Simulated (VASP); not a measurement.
MgPd: equation of state with PBE

Crystal: MgPd.

```
Pd Mg
1.0
     3.16000    0.00000    0.00000
     0.00000    3.16000    0.00000
     0.00000    0.00000    3.16000
Pd Mg
1 1
Direct
  0.50000 0.50000 0.50000
  0.00000 0.00000 0.00000
```

```
Program                : VASP 6.6.1
Task                   : equation of state
Functional             : PBE
Potentials or basis    : VASP PAW PBE potentials, release 64 (Pd, Mg)
Cutoff                 : 520 eV
k mesh                 : 8 × 8 × 8
Occupations            : fermi-dirac, width 0.05 eV
Spin                   : no spin polarisation
Further INCAR settings : ALGO = Normal; EDIFF = 1e-07; NBANDS = 13
```

```yaml
Equilibrium_volume: 16.20 Å³/atom
Bulk_modulus: 94 GPa
Pressure_derivative_of_the_bulk_modulus: 4.6
```

Energy against volume, from the lowest point:
```
volume (Å³/atom)  energy (meV/atom)
          14.831              39.78
          15.146              22.55
          15.462              10.54
          15.777               3.18
          16.093               0.00
          16.408               0.56
          16.724               4.48
```

All runs of the series together: 45 s on 1 thread of Intel(R) Xeon(R) Platinum 8559C (Emerald Rapids), with other jobs on the host.

PBE usually gives volumes a little too large and moduli too small. Zero-point motion and thermal expansion aren't in these numbers.
